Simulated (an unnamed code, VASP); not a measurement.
**Si25C48O50 (amorphous SiO2 against graphene, 9.0 A) in two plane-wave programs**

One calculation is typed for both programs; each brings its own data sets. How far apart do they land? Of the first pair: The structure shown is the start of the unnamed-code relaxation below; VASP solves that cell, so the two are compared at the walk's first step.

Program: the unnamed code. Level of theory: plane waves, with VASP 6.6.1 beside it; PBE with D3(BJ). Results are calculated unless marked as measured.

## Step 1: Starting point

The cell holds 123 atoms: 48 C, 25 Si and 50 O. Cell: a = 9.864 Å, b = 12.814 Å, c = 12.713 Å, α = 90.0°, β = 90.0°, γ = 90.0°. It derives from C (one layer of graphene (a = 2.466 A), 4 x 3 rectangular cells). A slab of one layer of graphene (a = 2.466 A), 4 x 3 rectangular cells. 75 atoms (25 Si, 50 O) packed at random between the slab and its periodic image at 2.2 g/cm^3 (a layer of 9.0 A) and pushed apart as soft spheres. Langevin MD at fixed cell with the MACE-MP-0b2 small potential (Batatia et al., arXiv:2401.00096), steps of 1.5 fs: 0.63 ps at 3200 K with the crystal held, 3200 to 1100 K in 1.8 ps with the crystal held, 1100 to 300 K in 0.9 ps with its inner planes held; soft walls kept the melt off the sheet. Then all atoms and the cell's height relaxed. The structure's axis is c.

## Step 2: unnamed code: relaxation, PBE with D3(BJ)

The unnamed code runs on its default PAW (the set named soft_2) files.

The two programs are compared at the cell with which this relaxation starts, whose forces are those of its first step.

input.yaml

```yaml
crystal:
  lattice:
    - [9.864, 0.0, 0.0]
    - [0.0, 12.81371, 0.0]
    - [0.0, 0.0, 12.71255]
  atoms:
    - { symbol: C, position: [0.99996, 0.99901, 0.06532] }
    - { symbol: C, position: [0.12496, 0.0545, 0.06972] }
    - { symbol: C, position: [0.12482, 0.1656, 0.07773] }
    - { symbol: C, position: [0.99997, 0.22128, 0.07934] }
    - { symbol: C, position: [0.99998, 0.33243, 0.0796] }
    - { symbol: C, position: [0.12478, 0.388, 0.07876] }
    - { symbol: C, position: [0.12492, 0.49911, 0.07166] }
    - { symbol: C, position: [6.0e-05, 0.55459, 0.06453] }
    - { symbol: C, position: [5.0e-05, 0.66559, 0.05778] }
    - { symbol: C, position: [0.12488, 0.7212, 0.05678] }
    - { symbol: C, position: [0.12496, 0.83246, 0.05624] }
    - { symbol: C, position: [1.0e-05, 0.88789, 0.05822] }
    - { symbol: C, position: [0.24999, 0.99908, 0.06429] }
    - { symbol: C, position: [0.37501, 0.05458, 0.06761] }
    - { symbol: C, position: [0.37492, 0.16543, 0.07523] }
    - { symbol: C, position: [0.24992, 0.22107, 0.07938] }
    - { symbol: C, position: [0.24982, 0.33242, 0.07917] }
    - { symbol: C, position: [0.37486, 0.3879, 0.07289] }
    - { symbol: C, position: [0.37491, 0.49888, 0.06559] }
    - { symbol: C, position: [0.24985, 0.5546, 0.06531] }
    - { symbol: C, position: [0.24991, 0.66574, 0.0578] }
    - { symbol: C, position: [0.37507, 0.72127, 0.0535] }
    - { symbol: C, position: [0.37487, 0.83247, 0.05358] }
    - { symbol: C, position: [0.25001, 0.88811, 0.05704] }
    - { symbol: C, position: [0.49988, 0.99904, 0.06185] }
    - { symbol: C, position: [0.62496, 0.05449, 0.06596] }
    - { symbol: C, position: [0.62512, 0.16534, 0.07196] }
    - { symbol: C, position: [0.50012, 0.22102, 0.07424] }
    - { symbol: C, position: [0.49998, 0.33212, 0.07188] }
    - { symbol: C, position: [0.62526, 0.38746, 0.06595] }
[... 87 atom lines left out ...]
    - { symbol: O, position: [0.53656, 0.91346, 0.35461] }
    - { symbol: O, position: [0.95091, 0.57372, 0.82662] }
    - { symbol: O, position: [0.85788, 0.25803, 0.65666] }
    - { symbol: O, position: [0.28513, 0.04255, 0.56441] }
    - { symbol: O, position: [0.49377, 0.54128, 0.75304] }
    - { symbol: O, position: [0.16835, 0.33029, 0.51333] }
kpoints:
  mp_grid: { grid: [2, 1, 1] }
hamiltonian:
  xc: pbe
  dispersion: d3bj
scf:
  occupations: { method: fermi_dirac, width: 0.1 }
output:
  forces: true
relax:
  f_tol: 0.04
  max_steps: 250
  cell: { fix: [a, b, alpha, beta, gamma] }
```

Launch:

```sh
$ dft run input.yaml --threads 4 --pin off --max-ram 8192MiB --backend cpu --events-out ev --progress --plain --runs-dir out
```

Numbers of over 12 decimals in the logs are rounded to 6 here.

The program printed:

```text
Engine: dft, aarch64-unknown-linux-gnu
Pseudopotentials: kind: paw
Pseudopotential: C, paw, valence charge 4, recommended cutoff 420 eV (normal), C.paw
Pseudopotential: Si, paw, valence charge 4, recommended cutoff 420 eV (normal), Si.paw
Pseudopotential: O, paw, valence charge 6, recommended cutoff 420 eV (normal), O.paw
Functional definition: PBE
  parameter kappa = 0.804
  parameter beta = 0.066725
  exchange = pbe_x(kappa = kappa, mu = beta*pi^2/3)
  correlation = pbe_c(beta = beta)
Crystal: 123 atoms, lattice volume = 1606.796 Å³
Basis set: ecut = 420 eV, 31493 PW (Γ), exchange–correlation on 144×180×180 points (8 copies of the dense FFT grid, shifted against one another)
Bands: 419, of which v1, the nominal top of the filled ones, is band 296 counted from 1 (295 counted from 0)
Symmetry: 1 space group operations
Space group: P1 (ITA 1), of the structure as read, at distance tolerance 1.2e-4 Å
k-points: 2
Non-local potential: C, projectors of the file, l = 0: 2, l = 1: 2, l = 2: 1
Non-local potential: Si, projectors of the file, l = 0: 2, l = 1: 2, l = 2: 2
Non-local potential: O, projectors of the file, l = 0: 2, l = 1: 2, l = 2: 1
PAW form: soft (Blöchl's): semilocal exchange-correlation on the pseudo side does not see the compensation charge
PAW one-centre angular grid: C, 110 points (default); XC on 64 Gauss nodes
PAW one-centre angular grid: Si, 110 points (default); XC on 64 Gauss nodes
PAW one-centre angular grid: O, 110 points (default); XC on 64 Gauss nodes
Initial density: superposition of atomic densities (neutral atoms: chi_scale 0, normalization atom), corrected by the library's trained network
Initial wavefunctions: pseudopotential atomic-orbital guess
Functional: x = pbe(κ = 0.804, μ = 0.219515), c = pbe(β = 0.066725)
SCF iter   1: F=—  HF=-56384.586457 eV  |F-HF|=—  |Δ(HF+E_count)|=         —  Δρ=2.55e-2  dr2=2.41e1  ethr=1.77e-3  ⟨swp⟩=5.0  Hψ=3690  notcnv=0  defer=189
preconditioner: auto → Resta (q_TF=auto, 2.310 Å⁻¹)  ε∞=3.1  [insulator: Δε(μ)=1.190 eV  Ē_g=15.572 eV  σ=0.100 eV  W_gap=0.99  n_scr=338 (ndim 8)  ℏωp=22.5 eV  f_vac=0.220  D(μ)=0.10/eV (n_scr^D=0)  ε∞_Penn≈3.1]
SCF iter   2: F=—  HF=-56391.848532 eV  |F-HF|=—  |Δ(HF+E_count)|=    7.26e0  Δρ=4.65e-2  dr2=6.70e1  ethr=1.77e-3  ⟨swp⟩=3.0  Hψ=1524  notcnv=0  defer=208  recentre
preconditioner: auto → LDOS  [metal: Δε(μ)=0.016 eV  Ē_g=15.622 eV  σ=0.100 eV  W_gap=0.04  n_scr=338 (ndim 8)  ℏωp=22.5 eV  f_vac=0.220  D(μ)=9.31/eV (n_scr^D=30)  β→1.0]
SCF iter   3: F=—  HF=-56381.383505 eV  |F-HF|=—  |Δ(HF+E_count)|=    1.05e1  Δρ=6.65e-3  dr2=3.58e0  ethr=1.77e-3  ⟨swp⟩=2.0  Hψ=1612  notcnv=0  defer=188
SCF iter   4: F=—  HF=-56381.643076 eV  |F-HF|=—  |Δ(HF+E_count)|=   2.60e-1  Δρ=2.79e-2  dr2=3.14e1  ethr=6.06e-4  ⟨swp⟩=2.5  Hψ=1004  notcnv=0  defer=196  recentre
SCF iter   5: F=—  HF=-56381.856042 eV  |F-HF|=—  |Δ(HF+E_count)|=   2.13e-1  Δρ=2.30e-2  dr2=1.76e1  ethr=6.06e-4  ⟨swp⟩=3.0  Hψ=1649  notcnv=0  defer=173
SCF iter   6: F=—  HF=-56381.656843 eV  |F-HF|=—  |Δ(HF+E_count)|=   1.99e-1  Δρ=2.81e-2  dr2=3.00e1  ethr=6.06e-4  ⟨swp⟩=2.5  Hψ=1564  notcnv=0  defer=178
SCF iter   7: F=—  HF=-56381.072337 eV  |F-HF|=—  |Δ(HF+E_count)|=   5.85e-1  Δρ=1.73e-2  dr2=1.11e1  ethr=6.06e-4  ⟨swp⟩=2.5  Hψ=972  notcnv=0  defer=170
SCF iter   8: F=—  HF=-56380.832523 eV  |F-HF|=—  |Δ(HF+E_count)|=   2.40e-1  Δρ=5.81e-3  dr2=1.24e0  ethr=6.06e-4  ⟨swp⟩=1.0  Hψ=668  notcnv=0  defer=170
SCF iter   9: F=—  HF=-56380.808259 eV  |F-HF|=—  |Δ(HF+E_count)|=   2.43e-2  Δρ=4.27e-3  dr2=6.90e-1  ethr=2.10e-4  ⟨swp⟩=2.0  Hψ=672  notcnv=0  defer=170
SCF iter  10: F=—  HF=-56380.793181 eV  |F-HF|=—  |Δ(HF+E_count)|=   1.51e-2  Δρ=6.91e-4  dr2=1.60e-2  ethr=1.17e-4  ⟨swp⟩=1.0  Hψ=964  notcnv=0  defer=172
SCF iter  11: F=—  HF=-56380.793229 eV  |F-HF|=—  |Δ(HF+E_count)|=   4.76e-5  Δρ=8.18e-4  dr2=2.54e-2  ethr=2.70e-6  ⟨swp⟩=1.0  Hψ=656  notcnv=0  defer=172
SCF iter  12: F=—  HF=-56380.792846 eV  |F-HF|=—  |Δ(HF+E_count)|=   3.83e-4  Δρ=4.09e-4  dr2=4.71e-3  ethr=2.70e-6  ⟨swp⟩=1.0  Hψ=656  notcnv=0  defer=172
SCF iter  13: F=—  HF=-56380.792718 eV  |F-HF|=—  |Δ(HF+E_count)|=   1.28e-4  Δρ=2.22e-4  dr2=1.01e-3  ethr=7.95e-7  ⟨swp⟩=1.0  Hψ=656  notcnv=0  defer=172
SCF iter  14: F=—  HF=-56380.792690 eV  |F-HF|=—  |Δ(HF+E_count)|=   2.79e-5  Δρ=1.90e-4  dr2=6.79e-4  ethr=1.71e-7  ⟨swp⟩=1.0  Hψ=656  notcnv=0  defer=172
SCF iter  15: F=—  HF=-56380.792629 eV  |F-HF|=—  |Δ(HF+E_count)|=   6.09e-5  Δρ=1.40e-4  dr2=4.06e-4  ethr=1.15e-7  ⟨swp⟩=2.0  Hψ=1249  notcnv=0  defer=172
SCF iter  16: F=—  HF=-56380.792581 eV  |F-HF|=—  |Δ(HF+E_count)|=   4.85e-5  Δρ=7.99e-5  dr2=1.22e-4  ethr=6.85e-8  ⟨swp⟩=2.0  Hψ=1249  notcnv=0  defer=172
SCF iter  17: F=—  HF=-56380.792599 eV  |F-HF|=—  |Δ(HF+E_count)|=   1.85e-5  Δρ=3.53e-5  dr2=2.62e-5  ethr=2.07e-8  ⟨swp⟩=2.0  Hψ=1249  notcnv=0  defer=172
[...]
- { symbol: C, position: [0.255020, 0.366083, 0.078485] }
    - { symbol: C, position: [0.379721, 0.421425, 0.080284] }
    - { symbol: C, position: [0.380150, 0.533102, 0.075654] }
    - { symbol: C, position: [0.255726, 0.588039, 0.072858] }
    - { symbol: C, position: [0.255645, 0.699676, 0.070928] }
    - { symbol: C, position: [0.380305, 0.755270, 0.069808] }
    - { symbol: C, position: [0.380286, 0.866594, 0.072375] }
    - { symbol: C, position: [0.255370, 0.921698, 0.074585] }
    - { symbol: C, position: [0.505355, 1.033140, 0.077746] }
    - { symbol: C, position: [0.630525, 0.088857, 0.079917] }
    - { symbol: C, position: [0.630515, 0.199453, 0.082188] }
    - { symbol: C, position: [0.504759, 0.254881, 0.083352] }
    - { symbol: C, position: [0.502918, 0.365297, 0.085985] }
    - { symbol: C, position: [0.630917, 0.422541, 0.097652] }
    - { symbol: C, position: [0.630408, 0.535351, 0.075845] }
    - { symbol: C, position: [0.505603, 0.589226, 0.072256] }
    - { symbol: C, position: [0.505497, 0.700253, 0.067999] }
    - { symbol: C, position: [0.630413, 0.755572, 0.067713] }
    - { symbol: C, position: [0.630494, 0.866722, 0.071696] }
    - { symbol: C, position: [0.505464, 0.922156, 0.073935] }
    - { symbol: C, position: [0.755676, 1.033113, 0.078674] }
    - { symbol: C, position: [0.880638, 0.088220, 0.080194] }
    - { symbol: C, position: [0.881120, 0.199428, 0.079857] }
    - { symbol: C, position: [0.756307, 0.254924, 0.080288] }
    - { symbol: C, position: [0.758091, 0.365366, 0.080378] }
    - { symbol: C, position: [0.881229, 0.421410, 0.074789] }
    - { symbol: C, position: [0.880771, 0.533094, 0.070604] }
    - { symbol: C, position: [0.755155, 0.589175, 0.068195] }
    - { symbol: C, position: [0.755310, 0.700191, 0.066121] }
    - { symbol: C, position: [0.880589, 0.755276, 0.068461] }
    - { symbol: C, position: [0.880633, 0.866505, 0.072439] }
    - { symbol: C, position: [0.755520, 0.922120, 0.074326] }
    - { symbol: Si, position: [0.800442, 0.243668, 0.807485] }
    - { symbol: Si, position: [0.978671, 0.431363, 0.798979] }
    - { symbol: Si, position: [0.971933, 0.083453, 0.367932] }
    - { symbol: Si, position: [0.420482, 0.077179, 0.589945] }
    - { symbol: Si, position: [0.858877, 0.797051, 0.412004] }
    - { symbol: Si, position: [0.839945, 0.452493, 0.602829] }
    - { symbol: Si, position: [0.221638, 0.312561, 0.766687] }
    - { symbol: Si, position: [0.522019, 0.583592, 0.391474] }
    - { symbol: Si, position: [0.762503, 0.255244, 0.394144] }
    - { symbol: Si, position: [0.507196, 0.288054, 0.539272] }
    - { symbol: Si, position: [0.985820, 0.150427, 0.737211] }
    - { symbol: Si, position: [0.648411, 0.427186, 0.256424] }
    - { symbol: Si, position: [0.253389, 0.388008, 0.535781] }
    - { symbol: Si, position: [0.098488, 0.520175, 0.389023] }
    - { symbol: Si, position: [0.058502, 0.302208, 0.386328] }
    - { symbol: Si, position: [0.806906, 0.585276, 0.367143] }
    - { symbol: Si, position: [0.744452, 0.763445, 0.628089] }
    - { symbol: Si, position: [0.458302, 0.678695, 0.595979] }
    - { symbol: Si, position: [0.608160, 0.903135, 0.483937] }
    - { symbol: Si, position: [0.147924, 0.739056, 0.384534] }
    - { symbol: Si, position: [0.109726, -0.00397535, 0.587073] }
    - { symbol: Si, position: [0.172249, 0.754713, 0.618311] }
    - { symbol: Si, position: [0.444813, 0.796185, 0.370658] }
    - { symbol: Si, position: [0.501753, 0.227538, 0.757281] }
    - { symbol: Si, position: [0.936971, 0.642426, 0.727653] }
    - { symbol: O, position: [0.185996, 0.496173, 0.493945] }
    - { symbol: O, position: [0.813789, 0.134379, 0.380268] }
    - { symbol: O, position: [0.100543, 0.409877, 0.321078] }
    - { symbol: O, position: [0.683565, 0.878393, 0.603122] }
    - { symbol: O, position: [0.145772, 0.624239, 0.322849] }
    - { symbol: O, position: [0.411198, 0.186118, 0.524734] }
    - { symbol: O, position: [0.674528, 0.575035, 0.441845] }
    - { symbol: O, position: [0.849199, 0.742767, 0.527332] }
    - { symbol: O, position: [0.497166, 0.788585, 0.496525] }
    - { symbol: O, position: [0.684561, 0.308718, 0.292241] }
    - { symbol: O, position: [0.154111, 0.701437, 0.504405] }
    - { symbol: O, position: [0.899638, 0.321900, 0.420370] }
    - { symbol: O, position: [0.908708, 0.153351, 0.854188] }
    - { symbol: O, position: [0.423406, 0.581646, 0.779556] }
    - { symbol: O, position: [0.814015, 0.705242, 0.326602] }
    - { symbol: O, position: [0.127053, 0.388446, 0.841205] }
    - { symbol: O, position: [0.779206, 0.503184, 0.271632] }
    - { symbol: O, position: [0.281597, 0.804818, 0.349690] }
    - { symbol: O, position: [0.064196, 0.188479, 0.328487] }
    - { symbol: O, position: [0.836342, 0.745365, 0.735754] }
    - { symbol: O, position: [0.612862, 0.686186, 0.640774] }
    - { symbol: O, position: [0.651979, 0.269916, 0.484675] }
    - { symbol: O, position: [0.942940, 0.545728, 0.426284] }
    - { symbol: O, position: [0.850120, 0.360851, 0.845695] }
[...]
- { symbol: O, position: [0.528473, 0.00745887, 0.527456] }
    - { symbol: O, position: [0.089405, 0.685677, 0.703694] }
    - { symbol: O, position: [0.525780, 0.903633, 0.356471] }
    - { symbol: O, position: [0.954129, 0.556603, 0.824762] }
    - { symbol: O, position: [0.855543, 0.217851, 0.686173] }
    - { symbol: O, position: [0.268376, 0.029118, 0.593936] }
    - { symbol: O, position: [0.416599, 0.566058, 0.677903] }
    - { symbol: O, position: [0.157266, 0.295000, 0.487737] }
```

Wall time 45 min (4 threads of Arm Neoverse V2, shared host); peak memory 6.3 GiB.

The column dr2 measures how far the density is from self-consistency, as an energy; F and HF (Harris–Foulkes) agree once it is small.

## Step 3: VASP: single point, PBE with D3(BJ), start cell, pair 1

The same cell, functional, mesh and smearing now go to VASP, with its own data sets.

Lines of VASP's logs that name or quote its potential files are left out.

INCAR

```
SYSTEM = Si25C48O50
PREC = Accurate
ENCUT = 520
EDIFF = 1E-06
NELM = 120
ISMEAR = -1
SIGMA = 0.1
LREAL = Auto
ALGO = Normal
GGA = PE
IVDW = 12
NBANDS = 384
LORBIT = 11
LWAVE = .FALSE.
LCHARG = .FALSE.
ISIF = 2
LASPH = .TRUE.
GGA_COMPAT = .FALSE.
KPAR = 2
NCORE = 2
```

POSCAR

```
Si25C48O50
1.0
    9.8640000000      0.0000000000      0.0000000000
    0.0000000000     12.8137100000      0.0000000000
    0.0000000000      0.0000000000     12.7125500000
C Si O
48 25 50
Direct
    0.9999594485      0.9990080937      0.0653212770
    0.1249594485      0.0544963168      0.0697185065
    0.1248175182      0.1656038727      0.0777263413
    0.9999695864      0.2212786149      0.0793389210
    0.9999797242      0.3324329956      0.0795985070
    0.1247769667      0.3879984798      0.0787568190
    0.1249188970      0.4991138398      0.0716614684
    0.0000608273      0.5545934784      0.0645267865
    0.0000506894      0.6655917763      0.0577775505
    0.1248783455      0.7211962812      0.0567785377
    0.1249594485      0.8324599199      0.0562436333
    0.0000101379      0.8878927336      0.0582180601
    0.2499898621      0.9990783309      0.0642907992
    0.3750101379      0.0545821624      0.0676103535
    0.3749188970      0.1654321816      0.0752327424
    0.2499188970      0.2210679031      0.0793782522
    0.2498175182      0.3324173873      0.0791737299
    0.3748580697      0.3878970259      0.0728886022
    0.3749087591      0.4988797156      0.0655887292
    0.2498479319      0.5546012825      0.0653134108
    0.2499087591      0.6657400550      0.0578011493
    0.3750709651      0.7212665184      0.0534983147
    0.3748682076      0.8324677240      0.0535769771
    0.2500101379      0.8881112496      0.0570381237
    0.4998783455      0.9990393102      0.0618522641
    0.6249594485      0.0544885127      0.0659584426
    0.6251216545      0.1653385319      0.0719603856
    0.5001216545      0.2210210782      0.0742415959
    0.4999797242      0.3321208300      0.0718817232
    0.6252635848      0.3874599940      0.0659505764
[... 87 atom lines left out ...]
    0.5365571776      0.9134590997      0.3546102080
    0.9509124088      0.5737214281      0.8266162178
    0.8578771290      0.2580283150      0.6566581842
    0.2851277372      0.0425481769      0.5644107594
    0.4937652068      0.5412796138      0.7530432525
    0.1683495539      0.3302868568      0.5133273812
```

KPOINTS

```
Automatic mesh
0
Gamma
2 1 1
0 0 0
```

The projector-augmented-wave data sets are C, Si and O (PBE family, release 64).

Launch:

```sh
$ mpirun -np 16 vasp_std
```

The program printed:

```text
[banner, memory and clock lines left out]
running   16 mpi-ranks, on    1 nodes
[...]
LDA part: xc-table for (Slater+PW92), standard interpolation
 POSCAR, INCAR and KPOINTS ok, starting setup
[...]
entering main loop
       N       E                     dE             d eps       ncg     rms          rms(c)
DAV:   1     0.379566212785E+04    0.37957E+04   -0.30011E+05  1536   0.141E+03
DAV:   2    -0.728125486195E+03   -0.45238E+04   -0.43653E+04  1872   0.330E+02
DAV:   3    -0.110352628000E+04   -0.37540E+03   -0.37198E+03  1824   0.982E+01
DAV:   4    -0.111175960392E+04   -0.82333E+01   -0.81959E+01  1840   0.154E+01
[...]
DAV:  27    -0.100312972070E+04    0.14083E-04   -0.12114E-05  1416   0.454E-03    0.313E-03
DAV:  28    -0.100312972323E+04   -0.25216E-05   -0.14970E-06  1152   0.222E-03    0.180E-03
DAV:  29    -0.100312972323E+04   -0.51077E-08   -0.12983E-07   984   0.784E-04
   1 F= -.10189525E+04 E0= -.10187196E+04  d E =-.465675E+00
```

Parts of OUTCAR (step 3):

```text
  FREE ENERGIE OF THE ION-ELECTRON SYSTEM (eV)
  ---------------------------------------------------
  free  energy   TOTEN  =     -1018.9524584548 eV

  energy  without entropy=    -1018.4867829800  energy(sigma->0) =    -1018.71962072

[... 1 further part left out ...]
```

The run ends at a pressure of 0.92 GPa, with forces up to 3.6 eV/Å.

(Part 1 of 2 ends here.)

[Lines on the potential files, build, host, timing and source positions are cut from VASP's logs without a mark.]

[Logs are printed without paths, hosts, clocks, repeated set-up lines and the standing remarks that a program may print on its own settings, such as how far it seeks lower states.]

[Hosts, paths, dates, database ids (printed as entryN), source tags and the programs' standing remarks are cut or masked in the printed files.]

[VASP runs that did not converge can be left out without a line of their own.]
